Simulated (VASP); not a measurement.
Input of a VASP 6.6.1 run:

File INCAR:

```
PREC = Accurate
ENCUT = 520
EDIFF = 1E-7
ISMEAR = -1
SIGMA = 0.05
LREAL = False
LASPH = True
NELM = 150
ALGO = Normal
ISIF = 2
LWAVE = False
LCHARG = True
ISPIN = 2
MAGMOM = 0 2 0 0 0
LORBIT = 11
LMAXMIX = 4
GGA = PE
LELF = True
LVHAR = True
NBANDS = 34
```

KPOINTS

```
regular mesh
0
Gamma
  7 7 7
```

The input POSCAR:

```
RbVF3
1.0
    4.1820000000      0.0000000000      0.0000000000
    0.0000000000      4.1820000000      0.0000000000
    0.0000000000      0.0000000000      4.1820000000
Rb V F
1 1 3
Direct
    0.0000000000      0.0000000000      0.0000000000
    0.5000000000      0.5000000000      0.5000000000
    0.5000000000      0.0000000000      0.5000000000
    0.0000000000      0.5000000000      0.5000000000
    0.5000000000      0.5000000000      0.0000000000
```

Potentials or basis: VASP PAW PBE potentials, release 64 (Rb_sv, V_sv, F).

Run with:

```sh
$ cat potpaw_PBE.64/Rb_sv/POTCAR potpaw_PBE.64/V_sv/POTCAR potpaw_PBE.64/F/POTCAR > POTCAR
$ mpirun -np 1 vasp_std > vasp.out
```

Q: Predict the net moment.

A: 3.00 μB per cell.

Q: What does it give for the site moments?

A: Rb +0.00; V +2.67; F +0.02 μB.

Timing: the PBE single point behind this (5 atoms in its input) took 76 s on one MPI rank of Intel Xeon Platinum 8488C (Sapphire Rapids). The host was shared with other jobs, which can slow a run.
